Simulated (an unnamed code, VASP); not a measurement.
## AlCo: VASP beside the unnamed code

One calculation is typed for both programs; each brings its own data sets. How far apart do they land? The cell is taken from a series of runs on this material, whose earlier steps may have relaxed, scaled, displaced or heated it; both programs get it as it stands.

Method: plane waves, with VASP 6.6.1 beside it; PBEsol, in the unnamed code.

## 1. The starting structure

It takes space group P4/mmm (No. 123, tetragonal). The conventional cell has a = 2.850 Å, b = 2.850 Å, c = 2.800 Å, α = 90.00°, β = 90.00°, γ = 90.00°. Al has 8 Co at 2.45 Å nearest. Nearest to Co lie 8 Al at 2.45 Å. Farther neighbours are not listed.

## 2. The unnamed code: zone-centre phonons, PBEsol

The unnamed code runs on its PAW soft_1 files.

Second derivatives magnify differences that forces hide, and they need a tight electronic threshold.

Input file input.yaml:

```yaml
crystal:
  lattice:
    - [2.8504310179, 0.0, 0.0]
    - [0.0, 2.8504310179, 0.0]
    - [0.0, 0.0, 2.799907137]
  atoms:
    - { symbol: Al, position: [0.0, 0.0, 0.0] }
    - { symbol: Co, position: [0.5, 0.5, 0.5] }
kpoints:
  mp_grid: { grid: [16, 16, 16] }
hamiltonian:
  xc: pbesol
  pseudopotentials: { kind: paw, paw: { folder: soft_1 }, xc_functional: pbe }
scf:
  occupations: { method: methfessel_paxton, width: 0.2 }
output:
  eigenvalues: true
phonons:
  method: dfpt
```

Run with:

```
> dft run input.yaml --threads 4 --pin off --max-ram 10240MiB --backend cpu --events-out ev --progress --plain --runs-dir out
```

Numbers of over 12 decimals in the logs are rounded to 6 here.

The log of the run:

```text
zone centre: on kpoints.mp_grid the ground state, and the responses unless they are solved on pairs of k-points, stand on 729 of the mesh's 4096 k-points, reduced under 8 symmetry operations, with k and −k counted as one. Each operation leaves every solved displacement unchanged or reverses it
Engine: dft, aarch64-unknown-linux-gnu
Pseudopotentials: kind: paw
Pseudopotential: Al, paw, valence charge 3, recommended cutoff 420 eV (normal), soft_1/Al.paw
Pseudopotential: Co, paw, valence charge 17, recommended cutoff 420 eV (normal), soft_1/Co.paw
Functional definition: PBEsol
  exchange = pbesol_x
  correlation = pbesol_c
Crystal: 2 atoms, lattice volume = 22.749 Å³
Basis set: ecut = 420 eV, 461 PW (Γ), exchange–correlation on 40×40×40 points (8 copies of the dense FFT grid, shifted against one another)
Bands: 14, of which v1, the nominal top of the filled ones, is band 10 counted from 1 (9 counted from 0)
Symmetry: 16 space group operations
k-points: 729 of 4096 (irreducible under 8 space group operations)
Non-local potential: Al, projectors of the file, l = 0: 2, l = 1: 2, l = 2: 1
Non-local potential: Co, projectors of the file, l = 0: 3, l = 1: 2, l = 2: 3, l = 3: 1
PAW form: soft (Blöchl's): semilocal exchange-correlation on the pseudo side does not see the compensation charge
PAW frozen core: Al, regenerated for the run's functional, and the local potential with it (the file was generated under x = pbe(κ = 0.804, μ = 0.219515), c = pbe(β = 0.066725))
PAW frozen core: Co, regenerated for the run's functional, and the local potential with it (the file was generated under x = pbe(κ = 0.804, μ = 0.219515), c = pbe(β = 0.066725))
PAW one-centre angular grid: Al, 110 points (default); XC on 64 Gauss nodes
PAW one-centre angular grid: Co, 590 points (default); XC on 64 Gauss nodes
Initial density: superposition of atomic densities (chi_scale 0.1, normalization cell, long waves kept (reshape's long-wave potential 0.00 eV rms))
Initial wavefunctions: pseudopotential atomic-orbital guess
Functional: x = pbesol(κ = 0.804, μ = 0.123457), c = pbesol(β = 0.046)
SCF iter   1: F=—  HF=-5618.994108 eV  |F-HF|=—  |Δ(HF+E_count)|=         —  Δρ=7.21e-2  dr2=1.02e0  ethr=3.10e-3  ⟨swp⟩=4.0  Hψ=46331  notcnv=0
preconditioner: auto → none  [metal: Δε(μ)=0.010 eV  Ē_g=8.612 eV  σ=0.200 eV  W_gap=0.04  n_scr=6 (ndim 8)  ℏωp=27.0 eV  f_vac=0.000  D(μ)=0.95/eV (n_scr^D=6)  sad-step TF]
SCF iter   2: F=—  HF=-5618.981275 eV  |F-HF|=—  |Δ(HF+E_count)|=   1.28e-2  S|Δr|=    0.00e0  Δρ=7.76e-2  dr2=1.20e0  ethr=3.10e-3  ⟨swp⟩=1.0  Hψ=16040  notcnv=0
SCF iter   3: F=—  HF=-5618.780565 eV  |F-HF|=—  |Δ(HF+E_count)|=   2.01e-1  S|Δr|=    0.00e0  Δρ=1.30e-2  dr2=3.33e-2  ethr=3.10e-3  ⟨swp⟩=2.2  Hψ=14398  notcnv=0
SCF iter   4: F=—  HF=-5618.773314 eV  |F-HF|=—  |Δ(HF+E_count)|=   7.25e-3  S|Δr|=    0.00e0  Δρ=6.66e-4  dr2=4.89e-5  ethr=1.66e-4  ⟨swp⟩=1.2  Hψ=16092  notcnv=0  defer=16
SCF iter   5: F=—  HF=-5618.773334 eV  |F-HF|=—  |Δ(HF+E_count)|=   2.06e-5  S|Δr|=    0.00e0  Δρ=3.61e-4  dr2=1.77e-5  ethr=2.45e-7  ⟨swp⟩=2.0  Hψ=17544  notcnv=0  defer=16
SCF iter   6: F=—  HF=-5618.773334 eV  |F-HF|=—  |Δ(HF+E_count)|=   4.95e-8  S|Δr|=    0.00e0  Δρ=1.95e-5  dr2=5.94e-8  ethr=8.87e-8  ⟨swp⟩=2.5  Hψ=13380  notcnv=0  defer=16
SCF iter   7: F=—  HF=-5618.773322 eV  |F-HF|=—  |Δ(HF+E_count)|=   1.20e-5  S|Δr|=    0.00e0  Δρ=4.78e-6  dr2=2.28e-9  ethr=2.97e-10  ⟨swp⟩=1.9  Hψ=13296  notcnv=0  defer=16
SCF iter   8: F=—  HF=-5618.773322 eV  |F-HF|=—  |Δ(HF+E_count)|=  8.65e-10  S|Δr|=    0.00e0  Δρ=3.40e-7  dr2=1.71e-11  ethr=1.14e-11  ⟨swp⟩=2.3  Hψ=15885  notcnv=0  defer=16
SCF iter   9: F=-5618.773322 eV  HF=-5618.773322 eV  |F-HF|=1.82e-12  |Δ(HF+E_count)|=  3.64e-12  S|Δr|=    0.00e0  Δρ=1.82e-8  dr2=2.88e-14  ethr=1.00e-12  ⟨swp⟩=4.4  Hψ=36840  notcnv=0
SCF 1 converged in 9 iterations: F = -5618.773322 eV  dr2 = 2.88e-14
  greatest PAW one-centre occupation: 1.001 electrons in one spin orbital (limit 2), on the Co atom at site 1 (counted from 0), in its partial waves of l = 1
DFPT response loops at Γ: preconditioner auto → Kerker (q_TF=auto, 2.670 Å⁻¹) (partly filled bands, converged f_vac=0.000); β = 1.00, the filter's whole step (`scf.mixing.beta` (0.50) is not read by the response loops under this deck's `scf.mixing.preconditioner`; to damp them name `kerker` or `kerker_dos`, under which they read `scf.mixing.beta`, and type it under 1.00, their step now; both keys bind the ground state too); Broyden in place of MSR1
SCF converged after 9 iterations
Stability not checked: this state was not tested for a lower state beside it, because cold or Methfessel-Paxton smearing, or corrected tetrahedra, fill the levels in a way that the test cannot read (fill_not_monotonic; see scf.lower_state_search)
Free energy (F): -5618.773322 eV
Harris-Foulkes:  -5618.773322 eV  (|F-HF|=1.82e-12)
Internal energy: -5618.774267 eV  (E = F + TS)
E sigma→0 (E₀):  -5618.773558 eV
Entropy (-TS):   0.000944 eV (0.472 meV/atom)
Fermi energy:    14.641049 eV
Step filling:    the computed levels leave a gap of 0.0020 eV = 0.0 smearing widths at the electron count; against every level under it full and every level over it empty, smearing changes F+E_penalty+E_count by +0.478 meV and its σ→0 estimate by +0.242 meV
--- Per-component energies (eV) ---
  E_band       = -280.068452
  E_kinetic    = 322.710140
  E_local      = -3471.719573  (includes V_loc(G=0)·N_el)
  E_nonlocal   = 450.071294
  E_hartree    = 1568.139425
  E_xc         = -131.538482
  E_vxc        = -150.962948  (∫ρ·V_xc dr)
  E_paw        = -2000.527344  (= ΣΔE_a)
  E_vpaw       = -566.446191  (= ΣTr[D̂ρ^β])
  E_aug_tail   = -0.000025  (compensation charges beyond the density's cutoff)
  E_ewald      = -2356.117261
  E_core_change = 0.207559  (= ΣΔE_core)
  E_smearing   = 0.000944  (= −TS)
  E_closure    = 0.000000  (closes the sum)
  Σ components = -5618.773322   (vs F -5618.773322, Δ=0.00e0)
--- Band table (eV; the first three rows and the last of 729) ---
  k-point 0: bands = [... 6 lower, 11.5805, 13.7602, 13.8329, 13.8329, 20.4464, 20.4464, 21.1111, 23.3702]
  k-point 1: bands = [... 6 lower, 11.5784, 13.7651, 13.7875, 13.7875, 20.2862, 20.5554, 20.5554, 23.3606]
  k-point 2: bands = [... 6 lower, 11.6360, 13.6631, 13.6631, 13.7791, 18.8841, 20.8707, 20.8707, 23.3321]
  k-point 728: bands = [... 6 lower, 10.6229, 14.3928, 14.4615, 16.9533, 16.9533, 17.0198, 18.9312, 19.9719]
--- Phonons (Γ-DFPT): 4 representative perturbations + reference, on 729 of 4096 k-points (Σ response iterations 12) ---
  k mesh reduced under 8 symmetry operations, with k and −k counted as one. Each operation leaves every solved displacement unchanged or reverses it
  ASR residual: 1.071e-5 → 0.000e0 eV/Å²; symmetrization residual: 1.275e-6 eV/Å²
  ASR residual per site (eV/Å²): 1.07e-5 4.49e-6
  Γ frequencies (cm⁻¹): 0.00 0.00 0.00 332.26 332.62 332.62
  non-analytic LO–TO correction: not included (Born effective charges unavailable; polar crystals: no LO–TO splitting at Γ)
```

Wall time 19 s (4 threads of Arm Neoverse V2, shared host); peak memory 0.94 GiB.

(Part 1 of 2 ends here.)

[Lines on the potential files, build, host, timing and source positions are cut from VASP's logs without a mark.]

[Logs are printed without paths, hosts, clocks, repeated set-up lines and the standing remarks that a program may print on its own settings, such as how far it seeks lower states.]

[Hosts, paths, dates, database ids (printed as entryN), source tags and the programs' standing remarks are cut or masked in the printed files.]

[VASP runs that did not converge can be left out without a line of their own.]
